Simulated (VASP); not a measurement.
# AlOs (Fm-3m) in VASP: single point with PBEsol

Aim: the single point of AlOs with PBEsol.

Program: VASP 6.6.1. These are calculated values, not measurements. Logs are shortened: lines on timing, memory, paths and dates and some standing lists are left out, and cuts for length are marked.

## (1) The cell of the first run

It takes space group Fm-3m (No. 225, cubic). Conventional cell: a = 4.759 Å, b = 4.759 Å, c = 4.759 Å, α = 90.00°, β = 90.00°, γ = 90.00°. Al (site symmetry m-3m) has 6 Os at 2.38 Å within 3.1 Å. Within 3.1 Å of Os (site symmetry m-3m) lie 6 Al at 2.38 Å.

## (2) Single point, PBEsol

INCAR reads:

```
ALGO = Fast ; EDIFF = 1E-6
ENCUT = 520 ; GGA = PS
ISIF = 2 ; ISMEAR = 0
LASPH = T ; LCHARG = F
LREAL = F ; LWAVE = F
NBANDS = 12 ; NELM = 80
PREC = Accurate ; SIGMA = 0.15
```

KPOINTS reads:

```
k-points
0
Gamma
  18 18 18
```

POSCAR reads:

```
AlOs
1.0
    3.1725924205      0.7931481051      0.7931481051
    0.7931481051      3.1725924205      0.7931481051
    0.7931481051      0.7931481051      3.1725924205
Al Os
1 1
Direct
    0.0000000000      0.0000000000      0.0000000000
    0.5000000000      0.5000000000      0.5000000000
```

Potentials or basis: VASP PAW PBE potentials, release 64 (Al, Os).

On the command line:

```
cat potpaw_PBE.64/Al/POTCAR potpaw_PBE.64/Os/POTCAR > POTCAR
mpirun -np 1 vasp_std > vasp.out
```

OUTCAR:

```text
EDIFF = 1E-6
   ENCUT = 520
   GGA = PS
   ISIF = 2
   ISMEAR = 0
   LASPH = T
   LREAL = F
   NELM = 80
   PREC = Accurate

 ion  position               nearest neighbor table
   1  0.000  0.000  0.000-   2 2.38   2 2.38   2 2.38   2 2.38   2 2.38   2 2.38
   2  0.500  0.500  0.500-   1 2.38   1 2.38   1 2.38   1 2.38   1 2.38   1 2.38

  LATTYP: Found a face centered cubic cell.
 ALAT       =     4.7588886307

  Lattice vectors:

 A1 = (   3.1725924205,   0.7931481051,   0.7931481051)
 A2 = (   0.7931481051,   3.1725924205,   0.7931481051)
 A3 = (   0.7931481051,   0.7931481051,   3.1725924205)

Analysis of symmetry for initial positions (statically):
=====================================================================
 Subroutine PRICEL returns:
 Original cell was already a primitive cell.

 Routine SETGRP: Setting up the symmetry group for a
 face centered cubic supercell.

 Subroutine GETGRP returns: Found 48 space group operations
 (whereof 48 operations were pure point group operations)
 out of a pool of 48 trial point group operations.

The static configuration has the point symmetry O_h .

Analysis of symmetry for dynamics (positions and initial velocities):
=====================================================================
 Subroutine PRICEL returns:
 Original cell was already a primitive cell.

 Routine SETGRP: Setting up the symmetry group for a
 face centered cubic supercell.

 Subroutine GETGRP returns: Found 48 space group operations
 (whereof 48 operations were pure point group operations)
 out of a pool of 48 trial point group operations.

The dynamic configuration has the point symmetry O_h .

 Subroutine INISYM returns: Found 48 space group operations
 (whereof 48 operations are pure point group operations),
 and found     1 'primitive' translations

----------------------------------------------------------------------------------------

                                     Primitive cell

  volume of cell :      26.9437

  direct lattice vectors                    reciprocal lattice vectors
     3.172592421  0.793148105  0.793148105     0.350221826 -0.070044365 -0.070044365
     0.793148105  3.172592421  0.793148105    -0.070044365  0.350221826 -0.070044365
     0.793148105  0.793148105  3.172592421    -0.070044365 -0.070044365  0.350221826

  length of vectors
     3.365042422  3.365042422  3.365042422     0.363961198  0.363961198  0.363961198

  position of ions in fractional coordinates (direct lattice)
     0.000000000  0.000000000  0.000000000
     0.500000000  0.500000000  0.500000000

  ion indices of the primitive-cell ions
   primitive index   ion index
                 1           1
                 2           2

----------------------------------------------------------------------------------------

 KPOINTS: k-points

Automatic generation of k-mesh.
 Grid dimensions read from file:
 generate k-points for:   18   18   18

 Generating k-lattice:

  Cartesian coordinates                     Fractional coordinates (reciprocal lattice)
     0.019456768 -0.003891354 -0.003891354     0.055555556 -0.000000000 -0.000000000
    -0.003891354  0.019456768 -0.003891354    -0.000000000  0.055555556 -0.000000000
    -0.003891354 -0.003891354  0.019456768    -0.000000000 -0.000000000  0.055555556

  Length of vectors
     0.020220067  0.020220067  0.020220067

  Shift w.r.t. Gamma in fractional coordinates (k-lattice)
     0.000000000  0.000000000  0.000000000

 Subroutine IBZKPT returns following result:
 ===========================================

 Found    195 irreducible k-points:

 Following reciprocal coordinates:
            Coordinates               Weight
  0.000000  0.000000  0.000000      1.000000
  0.055556 -0.000000 -0.000000      8.000000
  0.111111 -0.000000 -0.000000      8.000000
  0.166667 -0.000000  0.000000      8.000000
  0.222222  0.000000  0.000000      8.000000
  0.277778  0.000000  0.000000      8.000000
[... 16 lines left out ...]
 -0.277778  0.055556 -0.000000     24.000000
 -0.222222  0.055556 -0.000000     24.000000
 [... further k-points ...]
   k-points           NKPTS =    195   k-points in BZ     NKDIM =    195   number of bands    NBANDS=     12
   number of dos      NEDOS =    301   number of ions     NIONS =      2
   total plane-waves  NPLWV =  21952
   dimension x,y,z NGX =    28 NGY =   28 NGZ =   28
   dimension x,y,z NGXF=    56 NGYF=   56 NGZF=   56
   ions per type =               1   1
   NGX,Y,Z   is equivalent  to a cutoff of  13.83, 13.83, 13.83 a.u.
   NGXF,Y,Z  is equivalent  to a cutoff of  27.67, 27.67, 27.67 a.u.
 SYSTEM =  unknown system
   PREC   = accura    normal or accurate (medium, high low for compatibility)
   ISTART =      0    job   : 0-new  1-cont  2-samecut
   ICHARG =      2    charge: 1-file 2-atom 10-const
   ISPIN  =      1    spin polarized calculation?
   LNONCOLLINEAR =      F non collinear calculations
   LSORBIT =      F    spin-orbit coupling
   LASPH  =      T    aspherical Exc in radial PAW
   ENCUT  =  520.0 eV  38.22 Ry    6.18 a.u.   6.26  6.26  6.26*2*pi/ulx,y,z
   NELM   =     80;   NELMIN=  2; NELMDL= -5     # of ELM steps
   EDIFF  = 0.1E-05   stopping-criterion for ELM
   LREAL  =      F    real-space projection
   EDIFFG = 0.1E-04   stopping-criterion for IOM
   NSW    =      0    number of steps for IOM
   IBRION =     -1    ionic relax: 0-MD 1-quasi-New 2-CG
   NFREE  =      0    steps in history (QN), initial steepest desc. (CG)
   ISIF   =      2    stress and relaxation
   ISYM   =      2    0-nonsym 1-usesym 2-fastsym
   POTIM  = 0.5000    time-step for ionic-motion
   TEBEG  =    0.0;   TEEND  =   0.0 temperature during run
   PSTRESS=    0.0 pullay stress
   NELECT =      11.0000    total number of electrons
   NUPDOWN=      -1.0000    fix difference up-down
   EMIN   =  10.00;   EMAX   =-10.00  energy-range for DOS
   EFERMI =   0.00;   METHOD = LEGACY
   ISMEAR =     0;   SIGMA  =   0.15  broadening in eV -4-tet -1-fermi 0-gaus
   EFERMI_NEDOS =   21; number of points for ismear=-14 and -15
   IALGO  =     68    algorithm
   IMIX   =      4    mixing-type and parameters
     AMIX     =   0.40;   BMIX     =  1.00
     AMIX_MAG =   1.60;   BMIX_MAG =  1.00
  volume/ion in A,a.u.               =      13.47        90.91
  Fermi-wavevector in a.u.,A,eV,Ry     =   1.214470  2.295016 20.067747  1.474938
  Thomas-Fermi vector in A             =   2.349889
   LORBIT       =      0    0 simple, 1 ext, 2 COOP (PROOUT), +10 PAW based schemes
   GGA     = PS    functional components
   LHFCALC =     F    Hartree Fock is set to
   AEXX    =    0.0000 exact exchange contribution
   IVDW    =     0    specifies the selected vdW correction
   LEPSILON=     F    determine dielectric tensor
   LRPA    =     F    only Hartree local field effects (RPA)
 non-spin polarized calculation
 RMM-DIIS sequential band-by-band and
 Gauss-broadening in eV      SIGMA  =   0.15
  energy-cutoff  :      520.00
  volume of cell :       26.94
 maximum number of plane-waves:       745
 NGX is ok and might be reduce to    28
   NGX = 13   NGY = 13   NGZ = 13

 number of electron      11.0000001 magnetization

 Free energy of the ion-electron system (eV)
  ---------------------------------------------------
  ext. energy  EPLUGINS =         0.00000000
  ---------------------------------------------------
  free energy    TOTEN  =       -14.31253254 eV

  energy without entropy =      -14.28751185  energy(sigma->0) =      -14.30002219

 E-fermi :   9.1748     XC(G=0): -12.6293

 val. band max:        9.1717103098   @ k =  -0.3333   0.1667   0.0556
 cond. band min:       9.1837539931   @ k =  -0.4444   0.2222   0.0000
 fundamental gap:      0.0120436833
 Fermi energy:         9.1748151220

 k-point     1 :       0.0000    0.0000    0.0000
  band No.  band energies     occupation
      1      -2.0121      2.00000
      2       6.2589      2.00000
      3       6.2589      2.00000
      4       6.2589      2.00000
      5       6.8596      2.00000
      6       6.8596      2.00000
      7      16.1745      0.00000
      8      16.1745      0.00000
      9      16.1745      0.00000
     10      18.7671      0.00000
     11      25.1625      0.00000
     12      25.1625      0.00000

 k-point     2 :       0.0556   -0.0000   -0.0000
  band No.  band energies     occupation
      1      -1.9358      2.00000
      2       6.2001      2.00000
      3       6.2911      2.00000
      4       6.2911      2.00000
      5       6.8314      2.00000
      6       6.8314      2.00000
      7      16.0036      0.00000
      8      16.2946      0.00000
      9      16.2946      0.00000
     10      18.8744      0.00000
     11      24.6030      0.00000
     12      24.9211      0.00000

 k-point     3 :       0.1111   -0.0000   -0.0000
  band No.  band energies     occupation
      1      -1.7092      2.00000
      2       6.0346      2.00000
      3       6.3360      2.00000
      4       6.3360      2.00000
      5       6.8075      2.00000
      6       6.8075      2.00000
      7      15.5250      0.00000
      8      16.6362      0.00000
      9      16.6362      0.00000
     10      19.1225      0.00000
     11      23.5409      0.00000
     12      24.2320      0.00000
[... 286 lines left out ...]
 k-point    23 :      -0.2778    0.0556   -0.0000
  band No.  band energies     occupation
      1       0.0480      2.00000
      2       5.0428      2.00000
      3       5.7550      2.00000
      4       5.7755      2.00000
      5       7.6318      2.00000
      6       8.0327      2.00000
      7      12.6748      0.00000
      8      17.2267      0.00000
      9      17.9539      0.00000
     10      19.0432      0.00000
     11      21.2069      0.00000
     12      21.2835      0.00000

 k-point    24 :      -0.2222    0.0556   -0.0000
  band No.  band energies     occupation
      1      -0.5863      2.00000
      2       5.3706      2.00000
      3       5.9555      2.00000
      4       5.9874      2.00000
      5       7.2144      2.00000
      6       7.6113      2.00000
      7      13.6722      0.00000
      8      17.0642      0.00000
      9      18.6078      0.00000
     10      18.6994      0.00000
     11      21.3166      0.00000
     12      22.0490      0.00000

 [... further k-points ...]
[... 5 lines left out ...]
  --------------------------------------------------------------------------------------
  -------------------------------------------------------------------------------------
  Total        5.7621599      5.7621599      5.7621599     -0.0000000     -0.0000000     -0.0000000
  in kB      342.6409449    342.6409449    342.6409449     -0.0000000     -0.0000000     -0.0000000
  external PRESSURE =     342.6409449 kB  Pullay stress =       0.0000000 kB

 VOLUME and BASIS-vectors are now :
 -----------------------------------------------------------------------------
  energy-cutoff  :      520.00
  volume of cell :       26.94
      direct lattice vectors                 reciprocal lattice vectors
     3.172592421  0.793148105  0.793148105     0.350221826 -0.070044365 -0.070044365
     0.793148105  3.172592421  0.793148105    -0.070044365  0.350221826 -0.070044365
     0.793148105  0.793148105  3.172592421    -0.070044365 -0.070044365  0.350221826

 POSITION                                       TOTAL-FORCE (eV/Angst)
 -----------------------------------------------------------------------------------
      0.00000      0.00000      0.00000         0.000000      0.000000     -0.000000
      2.37944      2.37944      2.37944        -0.000000     -0.000000      0.000000
 -----------------------------------------------------------------------------------
    total drift:                                0.000000      0.000000      0.000000

  FREE ENERGIE OF THE ION-ELECTRON SYSTEM (eV)
  ---------------------------------------------------
  free  energy   TOTEN  =       -14.3125325376 eV

  energy  without entropy=      -14.2875118483  energy(sigma->0) =      -14.30002219
```

Wall time 2.1 min (1 thread of Oxide Virtual Turin-like, shared host); peak memory 0.18 GiB.

Results:

* Free energy: -14.3125 eV
* Pressure: 34.3 GPa
* Band gap on the k mesh: zero (an odd number of electrons rules out a gap without spin polarisation)

Caveat: the cell stands under pressure; the PAW data sets were made with another functional, which shifts forces and pressure a little; spin-orbit coupling is left out, which moves the levels of the heavy elements.
